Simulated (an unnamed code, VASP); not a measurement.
# AlRu: VASP beside the unnamed code, part 2 of 2

Aim: how closely do two programs agree when they are given the same cell, functional and k mesh? The cell is taken from a series of runs on this material, whose earlier steps may have relaxed, scaled, displaced or heated it; both programs get it as it stands.

VASP 6.6.1 and the unnamed code.

So far: The structure; the unnamed code: zone-centre phonons, LDA; VASP: zone-centre phonons, LDA.

## Step 3: VASP: zone-centre phonons, LDA (continued)

Level of this step: LDA; plane waves and PAW (Al, Ru_pv) (VASP).

Numbers of over 12 decimals in the logs are rounded to 6 here.

From OUTCAR (step 3):

```text
ion  position               nearest neighbor table
   1  0.000  0.000  0.000-   2 2.56   2 2.56   2 2.56   2 2.56   2 2.56   2 2.56   2 2.56   2 2.56

  LATTYP: Found a simple tetragonal cell.
 ALAT       =     2.9349139630
 C/A-ratio  =     1.0265074778

 Subroutine GETGRP returns: Found 16 space group operations
 (whereof 16 operations were pure point group operations)

The static configuration has the point symmetry D_4h.

 Found    405 irreducible k-points:

   k-points           NKPTS =    405   k-points in BZ     NKDIM =    405   number of bands    NBANDS=     14

   dimension x,y,z NGX =    24 NGY =   24 NGZ =   24
   dimension x,y,z NGXF=    48 NGYF=   48 NGZF=   48

   ENCUT  =  500.0 eV  36.75 Ry    6.06 a.u.   5.35  5.35  5.49*2*pi/ulx,y,z

   NELECT =      17.0000    total number of electrons

 k-points in reciprocal lattice and weights: Automatic mesh
   0.00000000  0.00000000  0.00000000       0.000
   0.06250000  0.00000000  0.00000000       0.001
   0.12500000  0.00000000  0.00000000       0.001
   0.18750000  0.00000000  0.00000000       0.001
   0.25000000  0.00000000  0.00000000       0.001
   0.31250000  0.00000000  0.00000000       0.001
   0.37500000  0.00000000  0.00000000       0.001
   0.43750000  0.00000000  0.00000000       0.001
   0.50000000  0.00000000  0.00000000       0.000
[...]
0.50000000  0.43750000  0.50000000       0.001
   0.50000000  0.50000000  0.50000000       0.000

 average (electrostatic) potential at core
       1 -66.3303       2 -67.9993

  Total        0.0988733      0.0988733     -0.6523776      0.0000000      0.0000000      0.0000000
  in kB        6.1043779      6.1043779    -40.2773927      0.0000000      0.0000000      0.0000000
  external PRESSURE =      -9.3562123 kB  Pullay stress =       0.0000000 kB

  energy-cutoff  :      500.00
  volume of cell :       25.95
      direct lattice vectors                 reciprocal lattice vectors
     2.934913963  0.000000000  0.000000000     0.340725491  0.000000000  0.000000000
     0.000000000  2.934913963  0.000000000     0.000000000  0.340725491  0.000000000
     0.000000000  0.000000000  3.012711130     0.000000000  0.000000000  0.331926945

 POSITION                                       TOTAL-FORCE (eV/Angst)
 -----------------------------------------------------------------------------------
      0.00000      0.00000      0.00000         0.000000      0.000000      0.000000
      1.46746      1.46746      1.50636         0.000000      0.000000      0.000000
 -----------------------------------------------------------------------------------
    total drift:                                0.000000     -0.000000     -0.000000

 Eigenvectors and eigenvalues of the dynamical matrix
 ----------------------------------------------------

   1 f  =    9.815429 THz    61.672158 2PiTHz  327.407463 cm-1    40.593334 meV
             X         Y         Z           dx          dy          dz
      0.000000  0.000000  0.000000     0.000000   -0.000000    0.888339
      1.467457  1.467457  1.506356     0.000000    0.000000   -0.459188

   2 f  =    9.625160 THz    60.476666 2PiTHz  321.060788 cm-1    39.806447 meV
             X         Y         Z           dx          dy          dz
      0.000000  0.000000  0.000000     0.888386    0.000000    0.000000
      1.467457  1.467457  1.506356    -0.459098    0.000000    0.000000

   3 f  =    9.625160 THz    60.476666 2PiTHz  321.060788 cm-1    39.806447 meV
             X         Y         Z           dx          dy          dz
      0.000000  0.000000  0.000000     0.000000    0.888386    0.000000
      1.467457  1.467457  1.506356     0.000000   -0.459098    0.000000

   4 f/i=    0.000774 THz     0.004860 2PiTHz    0.025802 cm-1     0.003199 meV
             X         Y         Z           dx          dy          dz
      0.000000  0.000000  0.000000    -0.459098    0.000000    0.000000
      1.467457  1.467457  1.506356    -0.888386    0.000000    0.000000

   5 f/i=    0.000774 THz     0.004860 2PiTHz    0.025802 cm-1     0.003199 meV
             X         Y         Z           dx          dy          dz
      0.000000  0.000000  0.000000     0.000000   -0.459098   -0.000000
      1.467457  1.467457  1.506356     0.000000   -0.888386    0.000000

   6 f/i=    0.001783 THz     0.011204 2PiTHz    0.059480 cm-1     0.007375 meV
             X         Y         Z           dx          dy          dz
      0.000000  0.000000  0.000000     0.000000    0.000000   -0.459188
      1.467457  1.467457  1.506356     0.000000    0.000000   -0.888339

 ELASTIC MODULI CONTR FROM IONIC RELAXATION (kBar)
 Direction    XX          YY          ZZ          XY          YZ          ZX
 --------------------------------------------------------------------------------
 XX           0.0000      0.0000      0.0000      0.0000      0.0000      0.0000
 YY           0.0000      0.0000      0.0000      0.0000      0.0000      0.0000
 ZZ           0.0000      0.0000      0.0000      0.0000      0.0000      0.0000
 XY           0.0000      0.0000      0.0000      0.0000      0.0000      0.0000
 YZ           0.0000      0.0000      0.0000      0.0000      0.0000      0.0000
 ZX           0.0000      0.0000      0.0000      0.0000      0.0000      0.0000
 --------------------------------------------------------------------------------
```

## Step 4: Comparison

Known differences besides the potentials themselves: the two LDA forms differ slightly; the data sets hold 19 valence electrons in the unnamed code (on its PAW soft_1 files) and 17 in VASP; the cutoff is 420 eV in the unnamed code and 500 eV in VASP; VASP's log shows a relativistic correction to its local exchange, the unnamed code's none. Total energies have different zeros and are not compared.

The two programs side by side:

| quantity | unnamed code | VASP | difference |
| --- | --- | --- | --- |
| optical mode 1 to 2 (cm⁻¹) | 318.4 | 321.1 | -0.84 % |
| optical mode 3 (cm⁻¹) | 324.5 | 327.4 | -0.88 % |

Modes are paired by rising frequency, not by their patterns, so a pair may set unlike modes beside each other; they are those without the splitting of longitudinal modes.

## Step 5: What came out

| Quantity | Value |
| --- | --- |
| r.m.s. difference of the optical zone-centre modes, each program's sorted by frequency (zone-centre phonons, LDA) | 2.8 cm⁻¹ |
| difference in optical mode 3 (zone-centre phonons, LDA) | -0.9 % |

What this shows: The r.m.s. difference of the optical zone-centre modes, each program's sorted by frequency is 2.8 cm⁻¹ (zone-centre phonons, LDA). The data sets hold unlike numbers of valence electrons (19 in the unnamed code and 17 in VASP), so part of the differences may come from the potentials. Among the rows given in per cent, the largest difference of the zone-centre phonons, LDA pair is in optical mode 3, -0.9 %. Such differences can come from data sets, numerical settings and the points named under the comparisons, not from the functional's error against experiment.

[Lines on the potential files, build, host, timing and source positions are cut from VASP's logs without a mark.]

[Logs are printed without paths, hosts, clocks, repeated set-up lines and the standing remarks that a program may print on its own settings, such as how far it seeks lower states.]

[Hosts, paths, dates, database ids (printed as entryN), source tags and the programs' standing remarks are cut or masked in the printed files.]

[VASP runs that did not converge can be left out without a line of their own.]
